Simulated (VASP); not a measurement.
Write the native input for VASP 6.6.1 that does the following.

- Task: single point
- Functional: PBEsol
- Potentials or basis: VASP PAW PBE potentials, release 64 (La, Mg, Y_sv)
- Cutoff: 520 eV
- k mesh: 6 × 6 × 6
- Occupations: gaussian, width 0.05 eV
- Spin: no spin polarisation
- Dipole correction: no
- Further INCAR settings: ALGO = Normal; EDIFF = 1e-06; NBANDS = 24

The structure of LaYMg4 lies in POSCAR:

```
LaYMg4
1.0
    0.0000000000      4.2853652108      4.2853652108
    4.2853652108      0.0000000000      4.2853652108
    4.2853652108      4.2853652108      0.0000000000
La Mg Y
1 4 1
Direct
    0.2500000000      0.2500000000      0.2500000000
    0.6253118276      0.1240645172      0.6253118276
    0.6253118276      0.6253118276      0.1240645172
    0.6253118276      0.6253118276      0.6253118276
    0.1240645172      0.6253118276      0.6253118276
    0.0000000000      0.0000000000      0.0000000000
```

The input as run:

INCAR

```
SYSTEM = LaYMg4
  ALGO = Normal
  EDIFF = 1E-6
  ENCUT = 520
  GGA = PS
  ISIF = 2
  ISMEAR = 0
  LASPH = .True.
  LCHARG = .False.
  LREAL = .False.
  LWAVE = .False.
  NBANDS = 24
  NELM = 100
  PREC = Accurate
  SIGMA = 0.05
```

KPOINTS

```
k-points
0
Gamma
  6 6 6
  0 0 0
```

Potentials or basis: VASP PAW PBE potentials, release 64 (La, Mg, Y_sv).

Command:

```bash
$ cat potpaw_PBE.64/La/POTCAR potpaw_PBE.64/Mg/POTCAR potpaw_PBE.64/Y_sv/POTCAR > POTCAR
$ mpirun -np 1 vasp_std > vasp.out
```

It gave:

* Pressure: 0.0 GPa
* Band gap on the k mesh: zero (bands 15 and 16 overlap by 1.05 eV)

Caveat: the PAW data sets were made with another functional, which shifts forces and pressure a little; spin-orbit coupling is left out, which moves the levels of the heavy elements.

It took 85 s on 1 thread of Intel(R) Xeon(R) Platinum 8375C CPU @ 2.90GHz (Ice Lake), with other jobs on the host, peak memory 0.38 GiB.
